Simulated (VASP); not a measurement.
# Gap, carriers and strain in TlBr (Fm-3m), part 4 of 8

Aim: the gap of TlBr, the masses at its band edges and their response to strain. The start is a computed cell from the Materials Project.

VASP 6.6.1, plane waves and PAW; the level of theory is named at each step.

So far, least gap on mesh and path (eV): step 3 (bands on a dense mesh, LDA) 1.93; step 5 (bands with spin-orbit coupling, LDA, spin-orbit coupling) 1.75.

## Step 7: Dielectric tensor, Born charges and zone-centre modes

This step: LDA; plane waves and PAW (Tl_d, Br) (VASP 6.6.1).

Perturbation theory gives the screening, the Born charges and the zone-centre modes; it wants a tight threshold.

Input file INCAR:

```
SYSTEM = TlBr
PREC = Accurate
ENCUT = 400
EDIFF = 1E-08
NELM = 100
ISMEAR = 0
SIGMA = 0.02
LREAL = .FALSE.
ALGO = Normal
GGA = CA
NBANDS = 16
LORBIT = 11
LWAVE = .FALSE.
LCHARG = .FALSE.
KPAR = 4
IBRION = 8
LEPSILON = .TRUE.
```

Input file POSCAR:

```
TlBr
1.0
    0.0000000000      3.3420420000      3.3420420000
    3.3420420000      0.0000000000      3.3420420000
    3.3420420000      3.3420420000      0.0000000000
Tl Br
1 1
Direct
    0.0000000000      0.0000000000      0.0000000000
    0.5000000000      0.5000000000      0.5000000000
```

Input file KPOINTS:

```
Automatic mesh
0
Gamma
10 10 10
0 0 0
```

The projector-augmented-wave data sets are Tl_d and Br (LDA family, release 64).

Launch:

```console
> mpirun -np 4 vasp_std
```

The program printed:

```text
[... set-up lines as in an earlier step ...]
 entering main loop
       N       E                     dE             d eps       ncg     rms          rms(c)
DAV:   1     0.786473642060E+02    0.78647E+02   -0.83026E+03  1584   0.850E+02
DAV:   2    -0.348631462593E+01   -0.82134E+02   -0.80127E+02  1880   0.194E+02
DAV:   3    -0.665075821884E+01   -0.31644E+01   -0.31591E+01  1816   0.341E+01
DAV:   4    -0.667002999200E+01   -0.19272E-01   -0.19271E-01  2008   0.323E+00
DAV:   5    -0.667023840166E+01   -0.20841E-03   -0.20841E-03  1936   0.311E-01    0.275E+00
DAV:   6    -0.647059350325E+01    0.19964E+00   -0.40398E-01  1736   0.286E+00    0.163E+00
DAV:   7    -0.645288064898E+01    0.17713E-01   -0.93594E-02  1808   0.125E+00    0.812E-01
DAV:   8    -0.645194409595E+01    0.93655E-03   -0.11668E-02  1848   0.678E-01    0.154E-01
DAV:   9    -0.645163392224E+01    0.31017E-03   -0.15838E-03  1856   0.199E-01    0.607E-02
DAV:  10    -0.645168425740E+01   -0.50335E-04   -0.11509E-04  1832   0.582E-02    0.103E-02
DAV:  11    -0.645168620692E+01   -0.19495E-05   -0.25434E-06  2016   0.107E-02    0.837E-03
DAV:  12    -0.645168617143E+01    0.35493E-07   -0.12973E-06  1928   0.823E-03    0.319E-03
DAV:  13    -0.645168620607E+01   -0.34638E-07   -0.14169E-07  1888   0.221E-03    0.642E-04
DAV:  14    -0.645168620834E+01   -0.22744E-08   -0.13788E-08  1648   0.615E-04
   1 F= -.64516862E+01 E0= -.64516862E+01  d E =-.365231E-14
 Linear response reoptimize wavefunctions to high precision
DAV:   1    -0.645168620811E+01    0.23078E-09   -0.27407E-09  1616   0.273E-04
DAV:   2    -0.645168620814E+01   -0.24556E-10   -0.11881E-10  1024   0.574E-05
 Linear response G [H, r] |phi>, progress :
  Direction:   1
       N       E                     dE             d eps       ncg     rms
RMM:   1    -0.887906435785E+02   -0.88791E+02    0.19072E+01  2610   0.773E+01
RMM:   2    -0.820020587750E+02    0.67886E+01   -0.48392E+00  2492   0.116E+01
RMM:   3    -0.820535562282E+02   -0.51497E-01   -0.74427E-02  2604   0.144E+00
RMM:   4    -0.820544670834E+02   -0.91086E-03   -0.27161E-03  2763   0.205E-01
RMM:   5    -0.820544595037E+02    0.75797E-05   -0.12047E-04  2819   0.407E-02
RMM:   6    -0.820544604391E+02   -0.93542E-06   -0.23977E-05  2890   0.941E-03
RMM:   7    -0.820544604618E+02   -0.22691E-07   -0.19033E-05  2853   0.351E-03
RMM:   8    -0.820544603614E+02    0.10038E-06   -0.11924E-04  2377   0.213E-03
RMM:   9    -0.820544604293E+02   -0.67848E-07    0.44398E-05  2121   0.187E-03
RMM:  10    -0.820544602193E+02    0.21002E-06    0.32253E-05  1974   0.180E-03
RMM:  11    -0.820544598658E+02    0.35350E-06    0.70353E-06  1889   0.179E-03
RMM:  12    -0.820544603407E+02   -0.47491E-06    0.43290E-05  1821   0.179E-03
 Linear response G [H, r] |phi>, progress :
  Direction:   2
       N       E                     dE             d eps       ncg     rms
RMM:   1    -0.954801423373E+02   -0.95480E+02   -0.43914E+01  2607   0.769E+01
RMM:   2    -0.926774008473E+02    0.28027E+01   -0.41140E+00  2481   0.109E+01
RMM:   3    -0.927194538926E+02   -0.42053E-01   -0.72449E-02  2620   0.145E+00
RMM:   4    -0.927202720794E+02   -0.81819E-03   -0.24808E-03  2806   0.207E-01
RMM:   5    -0.927202710695E+02    0.10100E-05   -0.10399E-04  2875   0.396E-02
RMM:   6    -0.927202682552E+02    0.28142E-05    0.13146E-05  2938   0.963E-03
RMM:   7    -0.927202730704E+02   -0.48151E-05    0.20640E-06  2883   0.395E-03
RMM:   8    -0.927202723966E+02    0.67376E-06   -0.25806E-05  2383   0.273E-03
RMM:   9    -0.927202722422E+02    0.15442E-06   -0.22037E-05  2166   0.250E-03
RMM:  10    -0.927202717272E+02    0.51498E-06   -0.40154E-05  2007   0.245E-03
RMM:  11    -0.927202722131E+02   -0.48588E-06    0.18591E-05  1938   0.244E-03
RMM:  12    -0.927202721565E+02    0.56595E-07   -0.95707E-06  1856   0.244E-03
 Linear response G [H, r] |phi>, progress :
  Direction:   3
       N       E                     dE             d eps       ncg     rms
RMM:   1    -0.868225542203E+02   -0.86823E+02    0.34295E+01  2519   0.766E+01
RMM:   2    -0.821001118729E+02    0.47224E+01   -0.48298E+00  2469   0.114E+01
RMM:   3    -0.821429448014E+02   -0.42833E-01   -0.74666E-02  2624   0.144E+00
RMM:   4    -0.821436987267E+02   -0.75393E-03   -0.26144E-03  2762   0.200E-01
RMM:   5    -0.821436964521E+02    0.22746E-05   -0.11424E-04  2806   0.400E-02
RMM:   6    -0.821436954157E+02    0.10365E-05    0.85979E-07  2872   0.933E-03
RMM:   7    -0.821436969450E+02   -0.15293E-05    0.25634E-05  2729   0.365E-03
RMM:   8    -0.821436971773E+02   -0.23230E-06   -0.72651E-05  2328   0.234E-03
RMM:   9    -0.821436971354E+02    0.41868E-07   -0.68812E-05  2072   0.210E-03
RMM:  10    -0.821436969200E+02    0.21541E-06   -0.58700E-05  1913   0.204E-03
RMM:  11    -0.821436970128E+02   -0.92803E-07   -0.85135E-05  1817   0.204E-03
RMM:  12    -0.821436969025E+02    0.11034E-06   -0.64974E-05  1782   0.203E-03
 Linear response to external field (no local field effect), progress :
  Direction:   1
       N       E                     dE             d eps       ncg     rms          rms(c)
RMM:   1    -0.746177181177E+00   -0.74618E+00   -0.30077E+00  3013   0.341E+00
RMM:   2    -0.777654298114E+00   -0.31477E-01   -0.14083E-02  2508   0.525E-01
RMM:   3    -0.777769376431E+00   -0.11508E-03   -0.25229E-04  2520   0.692E-02
RMM:   4    -0.777768550065E+00    0.82637E-06   -0.11751E-05  2532   0.114E-02
RMM:   5    -0.777768430689E+00    0.11938E-06   -0.78982E-07  2559   0.239E-03
RMM:   6    -0.777768421036E+00    0.96529E-08   -0.85316E-08  2226   0.572E-04
 change of polarisation eV/A/(eV/A) component  1 :     1.556     0.290     0.150
 dielectric tensor                  component  1 :     4.770     0.704     0.362
 Linear response to external field (no local field effect), progress :
  Direction:   2
       N       E                     dE             d eps       ncg     rms          rms(c)
RMM:   1    -0.126411876054E+01   -0.12641E+01   -0.57707E+00  2992   0.390E+00
RMM:   2    -0.130904034696E+01   -0.44922E-01   -0.23009E-02  2482   0.611E-01
RMM:   3    -0.130925270213E+01   -0.21236E-03   -0.31603E-04  2517   0.828E-02
RMM:   4    -0.130925346096E+01   -0.75883E-06   -0.12892E-05  2543   0.126E-02
RMM:   5    -0.130925333629E+01    0.12467E-06   -0.68834E-07  2557   0.260E-03
RMM:   6    -0.130925333009E+01    0.62040E-08   -0.65264E-08  2219   0.600E-04
 change of polarisation eV/A/(eV/A) component  2 :     0.290     2.619    -0.241
 dielectric tensor                  component  2 :     0.703     7.347    -0.584
 Linear response to external field (no local field effect), progress :
  Direction:   3
       N       E                     dE             d eps       ncg     rms          rms(c)
RMM:   1    -0.830458595932E+00   -0.83046E+00   -0.35792E+00  2901   0.340E+00
RMM:   2    -0.861374007003E+00   -0.30915E-01   -0.18410E-02  2513   0.559E-01
RMM:   3    -0.861514033865E+00   -0.14003E-03   -0.28453E-04  2477   0.731E-02
RMM:   4    -0.861513321296E+00    0.71257E-06   -0.12571E-05  2527   0.118E-02
RMM:   5    -0.861513207524E+00    0.11377E-06   -0.80920E-07  2508   0.251E-03
RMM:   6    -0.861513198840E+00    0.86835E-08   -0.91018E-08  2163   0.604E-04
 change of polarisation eV/A/(eV/A) component  3 :     0.150    -0.241     1.723
 dielectric tensor                  component  3 :     0.362    -0.584     5.176
 Linear response to external field, progress :
  Direction:   1
       N       E                     dE             d eps       ncg     rms          rms(c)
RMM:   1    -0.947129297669E+00   -0.94713E+00   -0.41213E+00  6384   0.356E+00
RMM:   2    -0.982690018079E+00   -0.35561E-01   -0.18501E-02  5420   0.565E-01    0.187E+00
RMM:   3    -0.884110971329E+00    0.98579E-01   -0.10660E-01  4737   0.178E+00    0.891E-01
RMM:   4    -0.896272526302E+00   -0.12162E-01   -0.69748E-02  5322   0.136E+00    0.257E-01
RMM:   5    -0.911728468511E+00   -0.15456E-01   -0.23651E-03  5458   0.280E-01    0.396E-02
RMM:   6    -0.913498818338E+00   -0.17703E-02   -0.66420E-05  5525   0.454E-02    0.163E-02
RMM:   7    -0.914704379957E+00   -0.12056E-02   -0.11916E-05  5468   0.180E-02    0.635E-03
RMM:   8    -0.914737896711E+00   -0.33517E-04   -0.81738E-07  5409   0.386E-03    0.228E-03
RMM:   9    -0.914735306273E+00    0.25904E-05   -0.19153E-07  5541   0.242E-03    0.496E-04
RMM:  10    -0.914728800115E+00    0.65062E-05    0.12295E-08  5527   0.578E-04    0.126E-04
RMM:  11    -0.914728738595E+00    0.61520E-07    0.16111E-07  5124   0.218E-04    0.243E-05
RMM:  12    -0.914728570034E+00    0.16856E-06    0.26306E-07  3076   0.725E-05    0.778E-06
 change of polarisation eV/A/(eV/A) component  1 :     1.698     0.153     0.068
 dielectric tensor                  component  1 :     5.116     0.370     0.166
 Linear response to external field, progress :
  Direction:   2
       N       E                     dE             d eps       ncg     rms          rms(c)
RMM:   1    -0.946812819574E+00   -0.94681E+00   -0.41182E+00  6398   0.357E+00
RMM:   2    -0.982689289856E+00   -0.35876E-01   -0.18497E-02  5418   0.564E-01    0.187E+00
RMM:   3    -0.884110322027E+00    0.98579E-01   -0.10665E-01  4742   0.178E+00    0.891E-01
RMM:   4    -0.896272046352E+00   -0.12162E-01   -0.69763E-02  5334   0.136E+00    0.257E-01
RMM:   5    -0.911732117209E+00   -0.15460E-01   -0.23651E-03  5461   0.280E-01    0.396E-02
RMM:   6    -0.913498744864E+00   -0.17666E-02   -0.66481E-05  5527   0.455E-02    0.163E-02
RMM:   7    -0.914704902612E+00   -0.12062E-02   -0.11910E-05  5471   0.180E-02    0.636E-03
RMM:   8    -0.914738061213E+00   -0.33159E-04   -0.80717E-07  5418   0.387E-03    0.228E-03
RMM:   9    -0.914735668440E+00    0.23928E-05   -0.19417E-07  5549   0.242E-03    0.496E-04
RMM:  10    -0.914729102547E+00    0.65659E-05   -0.46155E-08  5523   0.583E-04    0.127E-04
RMM:  11    -0.914729096903E+00    0.56443E-08   -0.12703E-07  5132   0.221E-04    0.240E-05
RMM:  12    -0.914728932074E+00    0.16483E-06    0.63400E-08  3145   0.756E-05    0.794E-06
 change of polarisation eV/A/(eV/A) component  2 :     0.086     1.698    -0.018
 dielectric tensor                  component  2 :     0.209     5.116    -0.044
 Linear response to external field, progress :
  Direction:   3
       N       E                     dE             d eps       ncg     rms          rms(c)
RMM:   1    -0.946812752625E+00   -0.94681E+00   -0.41182E+00  6396   0.357E+00
RMM:   2    -0.982689905522E+00   -0.35877E-01   -0.18519E-02  5417   0.564E-01    0.187E+00
RMM:   3    -0.884110420938E+00    0.98579E-01   -0.10664E-01  4742   0.178E+00    0.891E-01
RMM:   4    -0.896272205639E+00   -0.12162E-01   -0.69774E-02  5335   0.136E+00    0.257E-01
RMM:   5    -0.911731904913E+00   -0.15460E-01   -0.23655E-03  5459   0.280E-01    0.396E-02
RMM:   6    -0.913498885425E+00   -0.17670E-02   -0.66502E-05  5531   0.455E-02    0.163E-02
RMM:   7    -0.914704803934E+00   -0.12059E-02   -0.11915E-05  5477   0.180E-02    0.636E-03
RMM:   8    -0.914738002681E+00   -0.33199E-04   -0.80362E-07  5420   0.386E-03    0.228E-03
RMM:   9    -0.914735668199E+00    0.23345E-05   -0.18353E-07  5535   0.242E-03    0.496E-04
RMM:  10    -0.914729105838E+00    0.65624E-05    0.40279E-09  5551   0.583E-04    0.127E-04
RMM:  11    -0.914729095625E+00    0.10213E-07    0.85321E-08  5107   0.221E-04    0.240E-05
RMM:  12    -0.914728932561E+00    0.16306E-06    0.93850E-08  3146   0.755E-05    0.791E-06
 change of polarisation eV/A/(eV/A) component  3 :    -0.013     0.052     1.698
 dielectric tensor                  component  3 :    -0.032     0.127     5.116
 Linear response DOF=           2
 Linear response progress:
  Degree of freedom:   1/  2
       N       E                     dE             d eps       ncg     rms          rms(c)
RMM:   1    -0.342261936035E+00   -0.34226E+00   -0.25104E-01  5347   0.352E+00
RMM:   2    -0.343252090573E+00   -0.99015E-03   -0.29759E-03  5024   0.409E-01    0.310E-02
RMM:   3    -0.343048831883E+00    0.20326E-03   -0.53249E-05  5783   0.529E-02    0.162E-02
RMM:   4    -0.342797497637E+00    0.25133E-03   -0.62460E-06  5777   0.151E-02    0.296E-03
RMM:   5    -0.342801886377E+00   -0.43887E-05   -0.12905E-07  6073   0.223E-03    0.160E-03
RMM:   6    -0.342811119927E+00   -0.92335E-05   -0.10645E-07  5720   0.195E-03    0.456E-04
RMM:   7    -0.342813339723E+00   -0.22198E-05   -0.92082E-09  6114   0.396E-04    0.186E-04
RMM:   8    -0.342814632189E+00   -0.12925E-05   -0.77608E-09  5787   0.272E-04    0.311E-05
RMM:   9    -0.342814479218E+00    0.15297E-06   -0.62652E-09  6322   0.929E-05    0.121E-05
RMM:  10    -0.342814410897E+00    0.68322E-07   -0.62384E-09  6209   0.672E-05    0.203E-06
RMM:  11    -0.342814396930E+00    0.13967E-07   -0.61407E-09  6110   0.582E-05    0.432E-07
RMM:  12    -0.342814394125E+00    0.28048E-08   -0.64742E-09  3973   0.563E-05    0.340E-07
 first order change of Fermi-energy  -0.66327E-05
 force on displaced ion       1 direction 1 :  -0.343   0.000   0.000
 Born effective charge ion    1 direction 1 :   1.902   0.000   0.000
 Linear response progress:
  Degree of freedom:   2/  2
       N       E                     dE             d eps       ncg     rms          rms(c)
RMM:   1    -0.143537827016E+00   -0.14354E+00    0.91309E-02  6615   0.154E+00
RMM:   2    -0.142569084712E+00    0.96874E-03   -0.21607E-03  5066   0.230E-01    0.447E-02
RMM:   3    -0.142826983053E+00   -0.25790E-03   -0.53668E-05  5303   0.347E-02    0.227E-02
RMM:   4    -0.143107553156E+00   -0.28057E-03   -0.21670E-05  5155   0.209E-02    0.562E-03
RMM:   5    -0.143135423994E+00   -0.27871E-04   -0.14405E-06  5516   0.606E-03    0.295E-03
RMM:   6    -0.143125232757E+00    0.10191E-04   -0.49141E-08  5555   0.941E-04    0.184E-03
RMM:   7    -0.143118895821E+00    0.63369E-05   -0.17223E-08  5523   0.586E-04    0.304E-04
RMM:   8    -0.143116330409E+00    0.25654E-05   -0.64790E-09  5474   0.174E-04    0.553E-05
RMM:   9    -0.143115710422E+00    0.61999E-06   -0.59826E-09  5539   0.815E-05    0.464E-05
RMM:  10    -0.143115876440E+00   -0.16602E-06   -0.54076E-09  5728   0.448E-05    0.692E-06
RMM:  11    -0.143115946700E+00   -0.70260E-07   -0.66173E-10  5031   0.355E-05    0.387E-06
RMM:  12    -0.143115969818E+00   -0.23117E-07   -0.10544E-09  4771   0.324E-05    0.186E-07
RMM:  13    -0.143115967592E+00    0.22252E-08   -0.10840E-08  2748   0.312E-05    0.887E-08
 first order change of Fermi-energy   0.14283E-02
 force on displaced ion       2 direction 1 :  -0.334   0.000   0.000
 Born effective charge ion    2 direction 1 :  -1.902   0.000   0.000
 Born effective charges drift removed
 Linear response finished
```

The job ended after 3.7 min (4 MPI ranks of AMD EPYC 7R43, shared host; peak memory 1.4 GiB).

Parts of OUTCAR (step 7):

```text
   k-points           NKPTS =     47   k-points in BZ     NKDIM =     47   number of bands    NBANDS=     16

   NELECT =      20.0000    total number of electrons

  Total       -1.1050603     -1.1050603     -1.1050603     -0.0000000      0.0000000     -0.0000000
  in kB      -23.7154216    -23.7154216    -23.7154216     -0.0000000      0.0000000     -0.0000000
  external PRESSURE =     -23.7154216 kB  Pullay stress =       0.0000000 kB

 POSITION                                       TOTAL-FORCE (eV/Angst)
 -----------------------------------------------------------------------------------
      0.00000      0.00000      0.00000         0.000000     -0.000000     -0.000000
      3.34204      3.34204      3.34204        -0.000000      0.000000      0.000000
 -----------------------------------------------------------------------------------
    total drift:                                0.000000     -0.000000     -0.000000

 MACROSCOPIC STATIC DIELECTRIC TENSOR (including local field effects in DFT)
 ------------------------------------------------------
           5.116420     0.000000    -0.000000
           0.000000     5.116420    -0.000000
          -0.000000     0.000000     5.116420
 ------------------------------------------------------

 PIEZOELECTRIC TENSOR (including local field effects)  for field in x, y, z        (C/m^2)
          XX          YY          ZZ          XY          YZ          ZX
  --------------------------------------------------------------------------------
  x     0.00000     0.00000     0.00000     0.00000     0.00000     0.00000
  y     0.00000     0.00000     0.00000     0.00000     0.00000     0.00000
  z     0.00000     0.00000     0.00000     0.00000     0.00000     0.00000

 BORN EFFECTIVE CHARGES (including local field effects) (in |e|, cummulative output)
 ---------------------------------------------------------------------------------
 ion    1
    1     1.90194     0.00000     0.00000
    2     0.00000     1.90194     0.00000
    3     0.00000     0.00000     1.90194
 ion    2
    1    -1.90194     0.00000     0.00000
    2     0.00000    -1.90194     0.00000
    3     0.00000     0.00000    -1.90194

 Eigenvectors and eigenvalues of the dynamical matrix
 ----------------------------------------------------

   1 f  =    1.196715 THz     7.519183 2PiTHz   39.918121 cm-1     4.949214 meV
             X         Y         Z           dx          dy          dz
      0.000000  0.000000  0.000000     0.000000    0.000000   -0.535104
      3.342042  3.342042  3.342042     0.000000    0.000000    0.844786

   2 f  =    1.196715 THz     7.519183 2PiTHz   39.918121 cm-1     4.949214 meV
             X         Y         Z           dx          dy          dz
      0.000000  0.000000  0.000000    -0.000000   -0.535104   -0.000000
      3.342042  3.342042  3.342042     0.000000    0.844786   -0.000000

   3 f  =    1.196715 THz     7.519183 2PiTHz   39.918121 cm-1     4.949214 meV
             X         Y         Z           dx          dy          dz
      0.000000  0.000000  0.000000     0.535104   -0.000000    0.000000
      3.342042  3.342042  3.342042    -0.844786    0.000000   -0.000000

   4 f/i=    0.006989 THz     0.043913 2PiTHz    0.233126 cm-1     0.028904 meV
             X         Y         Z           dx          dy          dz
      0.000000  0.000000  0.000000     0.828467   -0.163660    0.022845
      3.342042  3.342042  3.342042     0.524767   -0.103665    0.014471

   5 f/i=    0.006989 THz     0.043913 2PiTHz    0.233126 cm-1     0.028904 meV
             X         Y         Z           dx          dy          dz
      0.000000  0.000000  0.000000     0.013936    0.185571    0.824035
      3.342042  3.342042  3.342042     0.008827    0.117544    0.521960

   6 f/i=    0.006989 THz     0.043913 2PiTHz    0.233126 cm-1     0.028904 meV
             X         Y         Z           dx          dy          dz
      0.000000  0.000000  0.000000     0.164658    0.807739   -0.184686
      3.342042  3.342042  3.342042     0.104298    0.511638   -0.116984

 MACROSCOPIC STATIC DIELECTRIC TENSOR IONIC CONTRIBUTION
 ------------------------------------------------------
          25.898488    -0.000000    -0.000000
          -0.000000    25.898488     0.000000
          -0.000000     0.000000    25.898488
 ------------------------------------------------------

 ELASTIC MODULI CONTR FROM IONIC RELAXATION (kBar)
 Direction    XX          YY          ZZ          XY          YZ          ZX
 --------------------------------------------------------------------------------
 XX           0.0000      0.0000      0.0000      0.0000      0.0000      0.0000
 YY           0.0000      0.0000      0.0000      0.0000      0.0000      0.0000
 ZZ           0.0000      0.0000      0.0000      0.0000      0.0000      0.0000
 XY           0.0000      0.0000      0.0000      0.0000      0.0000      0.0000
 YZ           0.0000      0.0000      0.0000      0.0000      0.0000      0.0000
 ZX           0.0000      0.0000      0.0000      0.0000      0.0000      0.0000
 --------------------------------------------------------------------------------

 PIEZOELECTRIC TENSOR IONIC CONTR  for field in x, y, z        (C/m^2)
          XX          YY          ZZ          XY          YZ          ZX
  --------------------------------------------------------------------------------
  x     0.00000     0.00000     0.00000     0.00000     0.00000     0.00000
  y     0.00000     0.00000     0.00000     0.00000     0.00000     0.00000
  z     0.00000     0.00000     0.00000     0.00000     0.00000     0.00000

[... 8 parts as in an earlier step ...]

[... 2 further parts left out ...]
```

Energies printed during the response cycles are not total energies of the cell. The dielectric response converges more slowly with the mesh than energies do, so tensor and charges may still move on a finer one.

This step gave:

```
bands                     : 16
irreducible k-points      : 47
pressure of the cell      : -2.372 GPa
largest force of the cell : 0 eV/Å
Fermi energy              : 1.218 eV
```

Electronic dielectric tensor with local fields:

```
5.12 0.00 0.00
0.00 5.12 0.00
0.00 0.00 5.12
```

Ionic part of the static dielectric tensor:

```
25.90  0.00  0.00
 0.00 25.90  0.00
 0.00  0.00 25.90
```

(Continued in part 5 of 8.)

[Lines on the potential files, build, host, timing and source positions are cut from VASP's logs without a mark.]

[Logs are printed without paths, hosts, clocks, repeated set-up lines and the standing remarks that a program may print on its own settings, such as how far it seeks lower states.]

[Hosts, paths, dates, database ids (printed as entryN), source tags and the programs' standing remarks are cut or masked in the printed files.]

[In band tables of VASP the shares of atoms and orbitals are scaled to a sum of 1 inside the atoms' spheres.]

[Gaps and slopes under strain along one axis are those of the sampled path and mesh points; where strain splits equal valleys, another of them can be the edge.]
